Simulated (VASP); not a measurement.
# LaGa2 (P6/mmm) in VASP: vibrations by perturbation theory with PBE

Aim: the vibrations by perturbation theory of LaGa2 with PBE.

Program: VASP 6.6.1. These are calculated values, not measurements. Logs are shortened: lines on timing, memory, paths and dates and some standing lists are left out, and cuts for length are marked.

**1. The cell of the first run**

The structure is hexagonal, space group P6/mmm (No. 191). The conventional cell has a = 4.334 Å, b = 4.334 Å, c = 4.455 Å, α = 90.00°, β = 90.00°, γ = 120.00°. Within 4.5 Å of La (site symmetry 6/mmm) lie 12 Ga at 3.35 Å and 8 La at 4.33 to 4.45 Å. Within 3.4 Å of Ga (site symmetry -6m2) lie 3 Ga at 2.50 Å and 6 La at 3.35 Å.

**2. Vibrations by perturbation theory, PBE**

INCAR

```
PREC = Accurate
ENCUT = 520
EDIFF = 1E-8
ISMEAR = -1
SIGMA = 0.15
LREAL = False
LASPH = True
NELM = 100
ALGO = Normal
ISIF = 2
LWAVE = False
LCHARG = False
GGA = PE
NBANDS = 26
IBRION = 8
NSW = 1
```

KPOINTS

```
Automatic mesh
0
Gamma
  12 12 10
```

POSCAR

```
LaGa2
1.0
    4.3342210100      0.0000000000      0.0000000000
   -2.1671105050      3.7535455003      0.0000000000
    0.0000000000      0.0000000000      4.4548475509
La Ga
1 2
Direct
    0.0000000000      0.0000000000      0.0000000000
    0.3333333333      0.6666666667      0.5000000000
    0.6666666667      0.3333333333      0.5000000000
```

Potentials or basis: VASP PAW PBE potentials, release 64 (La, Ga_d).

On the command line:

```
cat potpaw_PBE.64/La/POTCAR potpaw_PBE.64/Ga_d/POTCAR > POTCAR
mpirun -np 1 vasp_std > vasp.out
```

OUTCAR:

```text
PREC = Accurate
   ENCUT = 520
   EDIFF = 1E-8
   ISMEAR = -1
   LREAL = False
   LASPH = True
   NELM = 100
   ISIF = 2
   GGA = PE
   IBRION = 8
   NSW = 1

 ion  position               nearest neighbor table
   1  0.000  0.000  0.000-
   2  0.333  0.667  0.500-   3 2.50   3 2.50   3 2.50
   3  0.667  0.333  0.500-   2 2.50   2 2.50   2 2.50

  LATTYP: Found a hexagonal cell.
 ALAT       =     4.3342210100
 C/A-ratio  =     1.0278311929

  Lattice vectors:

 A1 = (   4.3342210100,   0.0000000000,   0.0000000000)
 A2 = (  -2.1671105050,   3.7535455003,   0.0000000000)
 A3 = (   0.0000000000,   0.0000000000,   4.4548475509)

Analysis of symmetry for initial positions (statically):
=====================================================================
 Subroutine PRICEL returns:
 Original cell was already a primitive cell.

 Routine SETGRP: Setting up the symmetry group for a
 hexagonal supercell.

 Subroutine GETGRP returns: Found 24 space group operations
 (whereof 24 operations were pure point group operations)
 out of a pool of 24 trial point group operations.

The static configuration has the point symmetry D_6h.

Analysis of symmetry for dynamics (positions and initial velocities):
=====================================================================
 Subroutine PRICEL returns:
 Original cell was already a primitive cell.

 Routine SETGRP: Setting up the symmetry group for a
 hexagonal supercell.

 Subroutine GETGRP returns: Found 24 space group operations
 (whereof 24 operations were pure point group operations)
[... 873 lines left out ...]
     4.334221010  0.000000000  0.000000000     0.230721968  0.133207390  0.000000000
    -2.167110505  3.753545500  0.000000000     0.000000000  0.266414780  0.000000000
     0.000000000  0.000000000  4.454847551     0.000000000  0.000000000  0.224474573

 POSITION                                       TOTAL-FORCE (eV/Angst)
 -----------------------------------------------------------------------------------
      0.00000      0.00000      0.00000         0.000000      0.000000      0.000000
     -0.00000      2.50236      2.22742        -0.000000      0.000000     -0.000000
      2.16711      1.25118      2.22742         0.000000      0.000000      0.000000
 -----------------------------------------------------------------------------------
    total drift:                               -0.000000      0.000000      0.000000

  FREE ENERGIE OF THE ION-ELECTRON SYSTEM (eV)
  ---------------------------------------------------
  free  energy   TOTEN  =       -12.8759456723 eV

  energy  without entropy=      -12.7484765006  energy(sigma->0) =      -12.81221109

[... ionic steps 2 to 3 ...]

--------------------------------------- Ionic step        4  -------------------------------------------

------------------------ aborting loop because EDIFF is reached ----------------------------------------
[... 11 lines left out ...]
[... ionic steps 8 to 8 ...]

--------------------------------------- Ionic step        9  -------------------------------------------

 Free energy of the ion-electron system (eV)
  ---------------------------------------------------
  ---------------------------------------------------
  free energy    TOTEN  =        -0.16743986 eV

  energy without entropy =       -0.16743984

------------------------ aborting loop because EDIFF is reached ----------------------------------------

 INTERNAL STRAIN TENSOR  FOR ION    2  DIRECTION 3   (eV/Angst):
 -----------------------------------------------------------------------------
    -0.00552 -0.00000  0.00000
    -0.00000 -0.00552  0.00000
     0.00000  0.00000  0.01565

 INTERNAL STRAIN TENSOR FOR ION    3 for displacements in x,y,z  (eV/Angst):
          X           Y           Z          XY          YZ          ZX
  --------------------------------------------------------------------------------
  x     0.00000     0.00000     0.00000     3.86201     0.00000     0.00000
  y     3.86201    -3.86201     0.00000     0.00000     0.00000     0.00000
  z     0.00000     0.00000     0.00000    -0.00000     0.00000     0.00000

 SECOND DERIVATIVES (NOT SYMMETRIZED)
 ------------------------------------
               1X          1Y          1Z          2X          2Y          2Z          3X          3Y          3Z
  1X    -3.734784    0.000000    0.000000    1.867392    0.000000    0.000000    1.867392    0.000000    0.000000
  1Y     0.000000   -3.734784    0.000000    0.000000    1.867392    0.000000    0.000000    1.867392    0.000000
  1Z    -0.000000    0.000000   -2.560238    0.000000    0.000000    1.280119   -0.000000    0.000000    1.280119
  2X     1.776379    0.000000    0.000000   -8.068195    0.000000    0.000000    6.291815    0.000000    0.000000
  2Y    -0.000000    1.776379    0.000000    0.000000   -8.068195    0.000000    0.000000    6.291815    0.000000
  2Z     0.000000   -0.000000    1.569591    0.000000    0.000000   -0.941862   -0.000000    0.000000   -0.627730
  3X     1.776379    0.000000    0.000000    6.291815    0.000000    0.000000   -8.068195    0.000000    0.000000
  3Y    -0.000000    1.776379    0.000000    0.000000    6.291815    0.000000    0.000000   -8.068195    0.000000
  3Z     0.000000   -0.000000    1.569591   -0.000000    0.000000   -0.627730    0.000000    0.000000   -0.941862

 Eigenvectors and eigenvalues of the dynamical matrix
 ----------------------------------------------------

   1 f  =    7.094798 THz    44.577933 2PiTHz  236.657002 cm-1    29.341715 meV
             X         Y         Z           dx          dy          dz
      0.000000  0.000000  0.000000    -0.000000   -0.000000    0.000000
     -0.000000  2.502364  2.227424    -0.000003   -0.707107   -0.000000
      2.167111  1.251182  2.227424     0.000003    0.707107   -0.000000
[... 43 lines left out ...]
   9 f/i=    0.160491 THz     1.008393 2PiTHz    5.353394 cm-1     0.663736 meV
             X         Y         Z           dx          dy          dz
      0.000000  0.000000  0.000000    -0.000000    0.000000    0.741326
     -0.000000  2.502364  2.227424    -0.000000    0.000000    0.474572
      2.167111  1.251182  2.227424    -0.000000    0.000000    0.474572

--------------------------------------------------------------------------------------------------------

 ELASTIC MODULI CONTR FROM IONIC RELAXATION (kBar)
 Direction    XX          YY          ZZ          XY          YZ          ZX
 --------------------------------------------------------------------------------
 XX         -45.9227     45.9227      0.0000     -0.0000      0.0000      0.0000
 YY          45.9227    -45.9227      0.0000      0.0000     -0.0000      0.0000
 ZZ           0.0000      0.0000      0.0000      0.0000      0.0000      0.0000
 XY          -0.0000      0.0000      0.0000    -45.9227     -0.0000      0.0000
 YZ           0.0000     -0.0000      0.0000     -0.0000     -0.0000      0.0000
 ZX           0.0000      0.0000      0.0000      0.0000      0.0000      0.0000
 --------------------------------------------------------------------------------
```

OSZICAR:

```text
N       E                     dE             d eps       ncg     rms          rms(c)
DAV:   1     0.277711281481E+03    0.27771E+03   -0.15888E+04  6096   0.238E+03
DAV:   2     0.294957139796E+02   -0.24822E+03   -0.23507E+03  7014   0.394E+02
DAV:   3    -0.946053872390E+01   -0.38956E+02   -0.37527E+02  6922   0.158E+02
DAV:   4    -0.128179319491E+02   -0.33574E+01   -0.31884E+01 10690   0.388E+01
[... 89 lines left out ...]
RMM:  15    -0.167448200977E+00    0.57060E-06   -0.71813E-07 21539   0.381E-03    0.767E-04
RMM:  16    -0.167439957651E+00    0.82433E-05   -0.72223E-07 20078   0.379E-03    0.404E-04
RMM:  17    -0.167440656872E+00   -0.69922E-06   -0.34996E-07 21863   0.260E-03    0.410E-04
RMM:  18    -0.167440607378E+00    0.49493E-07   -0.33055E-07 21644   0.223E-03    0.428E-04
RMM:  19    -0.167439856494E+00    0.75088E-06   -0.17287E-07 21429   0.211E-03    0.364E-04
 Linear response finished
```

It took 38 min on 1 thread of AMD EPYC 9R45 (Zen 5), shared host; peak memory 1.6 GiB.

What came out:

```yaml
Highest_phonon_frequency_at_Γ: 237 cm⁻¹
```

Phonon frequencies in cm⁻¹ (negative: imaginary):
| q point | frequencies |
| --- | --- |
| (0.000, 0.000, 0.000) | -5 -1 -1 35 106 119 119 237 237 |

Caveat: spin-orbit coupling is left out, which moves the levels of the heavy elements.
